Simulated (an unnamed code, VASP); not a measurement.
# AgI: VASP beside the unnamed code, part 2 of 2

Aim: how closely do two programs agree when they are given the same cell, functional and k mesh?  The cell comes out of the VASP series on this material, whose earlier steps may have relaxed, scaled or displaced it; both programs get it as it stands.

VASP 6.6.1 and the unnamed code.

So far: The structure; the unnamed code: relaxation of cell and atoms, LDA; VASP: relaxation of cell and atoms, LDA.

**4. Comparison**

Known differences besides the PAW data sets themselves: the two LDA forms differ slightly; both relaxations stop at a tolerance, which leaves soft axes loose, and VASP keeps its plane-wave basis; the data sets hold 72 valence electrons in the unnamed code (default PAW (the set named soft_2) files) and 36 in VASP; the cutoff is 420 eV in the unnamed code and 500 eV in VASP; the unnamed code makes its cores anew for this functional, VASP keeps those of its LDA data sets; the unnamed code adds a Pulay correction to the stress that steers its cell, VASP none. Total energies have different zeros and are not compared.

The two programs side by side:

```
                                         quantity  unnamed   VASP  difference
                                      volume (Å³)  127.89  127.96     -0.05 %
edge a after relaxation, in the typed setting (Å)   4.486   4.486     -0.01 %
edge c after relaxation, in the typed setting (Å)   7.340   7.342     -0.03 %
```

The walks stopped with 0.01 GPa left in the unnamed code and 0.01 GPa in VASP; each walk ends within a tolerance, so the volume difference is uncertain by about these residues over the bulk modulus, most in soft cells.

**5. VASP: zone-centre phonons, LDA**

Second derivatives magnify differences that forces hide, and they need a tight electronic threshold.

INCAR

```
SYSTEM = AgI
PREC = Accurate
ENCUT = 500
EDIFF = 1E-08
NELM = 100
ISMEAR = 0
SIGMA = 0.03
LREAL = .FALSE.
ALGO = Normal
GGA = CA
NBANDS = 24
LASPH = .TRUE.
LORBIT = 11
LWAVE = .FALSE.
LCHARG = .FALSE.
KPAR = 8
IBRION = 8
LEPSILON = .TRUE.
LPEAD = .TRUE.
ISIF = 2
```

POSCAR

```
AgI
1.0
    4.4861651881      0.0000000000      0.0000000000
   -2.2430825940      3.8851330184      0.0000000000
    0.0000000000      0.0000000000      7.3417074208
I Ag
2 2
Direct
    0.6666666667      0.3333333333      0.5022595216
    0.3333333333      0.6666666667      0.0022595216
    0.6666666667      0.3333333333      0.1277404784
    0.3333333333      0.6666666667      0.6277404784
```

KPOINTS

```
Automatic mesh
0
Gamma
10 10 6
0 0 0
```

Potentials, in the order of the species: I and Ag (LDA family, release 64).

Launch:

```sh
> mpirun -np 8 vasp_std
```

Numbers of over 12 decimals in the logs are rounded to 6 here.

What it wrote:

```text
[banner, memory and clock lines left out]
running    8 mpi-ranks, on    1 nodes
[...]
[... a notice as in an earlier step ...]

 LDA part: xc-table for (Slater(with rela. corr.)+CA(PZ))
 , standard interpolation
 POSCAR, INCAR and KPOINTS ok, starting setup
[...]
entering main loop
       N       E                     dE             d eps       ncg     rms          rms(c)
DAV:   1     0.201910175391E+03    0.20191E+03   -0.15710E+04  2688   0.126E+03
DAV:   2    -0.277059253334E+01   -0.20468E+03   -0.19788E+03  3080   0.250E+02
DAV:   3    -0.123158928348E+02   -0.95453E+01   -0.95044E+01  3328   0.545E+01
DAV:   4    -0.124950935746E+02   -0.17920E+00   -0.17916E+00  3472   0.734E+00
[...]
DAV:  13    -0.122470798282E+02    0.78716E-06   -0.48284E-06  3160   0.243E-02    0.116E-02
DAV:  14    -0.122470796941E+02    0.13410E-06   -0.98538E-07  3072   0.475E-03    0.268E-03
DAV:  15    -0.122470797001E+02   -0.59736E-08   -0.46042E-08  3304   0.166E-03
   1 F= -.12247080E+02 E0= -.12247080E+02  d E =-.588847E-15
[...]
RMM:  10    -0.304587222906E+00    0.88223E-08   -0.54074E-08 26454   0.224E-05    0.891E-06
 first order change of Fermi-energy   0.29965E-02
 force on displaced ion       3 direction 1 :  -2.994   0.000   0.000
 Born effective charge ion    3 direction 1 :   1.114  -0.000  -0.000
 Linear response progress:
  Degree of freedom:   4/  4
       N       E                     dE             d eps       ncg     rms          rms(c)
RMM:   1    -0.315946324573E+00   -0.31595E+00   -0.23169E-01  5666   0.330E+00
RMM:   2    -0.311917716936E+00    0.40286E-02   -0.30948E-03  5201   0.353E-01    0.115E-01
RMM:   3    -0.311913379791E+00    0.43371E-05   -0.67567E-05  5658   0.520E-02    0.670E-02
RMM:   4    -0.311959108325E+00   -0.45729E-04   -0.53363E-05  5863   0.377E-02    0.109E-02
[...]
RMM:  10    -0.311960325461E+00   -0.26953E-06    0.31028E-09  6215   0.398E-05    0.143E-05
RMM:  11    -0.311960430372E+00   -0.10491E-06   -0.32776E-08  6180   0.218E-05    0.311E-06
RMM:  12    -0.311960434026E+00   -0.36539E-08   -0.23732E-08  6180   0.108E-05    0.984E-07
 first order change of Fermi-energy  -0.30768E-01
 force on displaced ion       3 direction 3 :   0.000  -0.000  -3.391
 Born effective charge ion    3 direction 3 :   0.000  -0.000   1.157
 Born effective charges drift removed
 Linear response finished
```

Parts of OUTCAR (step 5):

```text
 POSITION                                       TOTAL-FORCE (eV/Angst)
 -----------------------------------------------------------------------------------
      2.24308      1.29504      3.68744         0.000000     -0.000000      0.001600
     -0.00000      2.59009      0.01659        -0.000000      0.000000      0.001600
      2.24308      1.29504      0.93783        -0.000000      0.000000     -0.001600
     -0.00000      2.59009      4.60869         0.000000     -0.000000     -0.001600
 -----------------------------------------------------------------------------------
    total drift:                               -0.000000     -0.000000      0.000107

 MACROSCOPIC STATIC DIELECTRIC TENSOR (including local field effects in DFT)
 ------------------------------------------------------
           5.682300     0.000000     0.000000
           0.000000     5.682300     0.000000
           0.000000     0.000000     5.759065
 ------------------------------------------------------

 MACROSCOPIC STATIC DIELECTRIC TENSOR IONIC CONTRIBUTION
 ------------------------------------------------------
           1.153095     0.000000    -0.000000
           0.000000     1.153095    -0.000000
          -0.000000    -0.000000     1.268118
 ------------------------------------------------------

[... 1 further part left out ...]
```

**6. The unnamed code: zone-centre phonons, LDA**

The same cell, functional (in two slightly different forms) and mesh now go to the unnamed code, which takes its cutoff from its data sets.

input.yaml

```yaml
crystal:
  lattice:
    - [4.4861651881, 0.0, 0.0]
    - [-2.243082594, 3.8851330184, 0.0]
    - [0.0, 0.0, 7.3417074208]
  atoms:
    - { symbol: I, position: [0.6666666667, 0.3333333333, 0.5022595216] }
    - { symbol: I, position: [0.3333333333, 0.6666666667, 0.0022595216] }
    - { symbol: Ag, position: [0.6666666667, 0.3333333333, 0.1277404784] }
    - { symbol: Ag, position: [0.3333333333, 0.6666666667, 0.6277404784] }
hamiltonian:
  xc: lda
  pseudopotentials: { kind: paw }
kpoints:
  mp_grid: { grid: [10, 10, 6] }
scf:
  occupations: { method: fixed }
phonons:
  method: dfpt
  qpoints: [[0, 0, 0]]
  dielectric: true
  rigid_motions: translations
```

Launch:

```sh
> dft run input.yaml --threads 4 --pin off --max-ram 9216MiB --backend cpu --events-out ev --progress --plain --runs-dir out
```

What it wrote:

```text
[...]
Crystal: 4 atoms, lattice volume = 127.961 Å³
Basis set: ecut = 420 eV, 2539 PW (Γ), exchange–correlation on 60×60×100 points (8 copies of the dense FFT grid, shifted against one another)
Bands: 44, of which v1, the nominal top of the filled ones, is band 36 counted from 1 (35 counted from 0)
Symmetry: 12 space group operations
k-points: 172 of 600 (irreducible under 2 space group operations, time reversal used)
[...]
119.19      2             1.9991
        124.47      2             0.0000
        130.53      1             1.0783
        134.08      1             0.0000
--- Phonons (arbitrary-q DFPT): 1 explicit q-point ---
  q = [0, 0, 0] (of the zone-centre solve; hermiticity 2.41e-5, symmetrization 3.11e-6): -0.00 0.00 0.00 20.74 20.74 84.15 118.17 119.19 119.19 124.47 124.47 134.08
  sum rule: each row above includes the acoustic sum rule's correction from the zone centre's row sums; it moved no ω² by more than (0.79 cm⁻¹)²
[key lines of the parts left out:]
SCF converged after 10 iterations
Free energy (F): -29628.617925 eV
Fermi energy:    7.532262 eV
```

Wall time 4.8 min (4 threads of Arm Neoverse V1, shared host); peak memory 3.5 GiB.

**7. Side by side**

The two programs side by side:

```
                                     quantity  unnamed  VASP  difference
                                        ε∞ xx    5.77   5.68     +1.61 %
                                        ε∞ yy    5.77   5.68     +1.61 %
                                        ε∞ zz    5.85   5.76     +1.56 %
 Born charge of I1 (mean of the diagonal) (e)   -1.14  -1.13       -0.01
Born charge of Ag3 (mean of the diagonal) (e)    1.14   1.13       +0.01
                           mode 4 to 5 (cm⁻¹)    20.7   19.8        +0.9
                                mode 6 (cm⁻¹)    84.2   83.8     +0.40 %
                                mode 7 (cm⁻¹)   118.2  118.2     -0.04 %
                           mode 8 to 9 (cm⁻¹)   119.2  119.2     +0.01 %
                         mode 10 to 11 (cm⁻¹)   124.5  124.4     +0.02 %
                               mode 12 (cm⁻¹)   134.1  134.2     -0.10 %
```

**8. What came out**

```json
{
 "difference in volume (relaxation of cell and atoms, LDA)": "-0.053 %",
 "difference in mode 4 to 5 (zone-centre phonons, LDA)": "0.94 cm⁻¹",
 "difference in ε∞ xx (zone-centre phonons, LDA)": "+1.6 %"
}
```

In words: The difference in volume is -0.053 % (relaxation of cell and atoms, LDA), within the 1.2 % picked in this series as the mark of a large difference, as far as the stopping tolerances let one tell. Among the rows given in per cent, the largest difference of the zone-centre phonons, LDA pair is in ε∞ xx, +1.6 %; the dielectric tensor converges slowly with the mesh, which the unnamed code refines and VASP takes as typed. Differences of this kind measure data sets and numerical settings, not the functional's error against experiment.

[Lines on the potential files, build, host, timing and source positions are cut from VASP's logs without a mark.]

[Logs are printed without paths, hosts, clocks, repeated set-up lines and the standing remarks that a program may print on its own settings, such as how far it seeks lower states.]

[Hosts, paths, dates, database ids (printed as entryN), source tags and the programs' standing remarks are cut or masked in the printed files.]
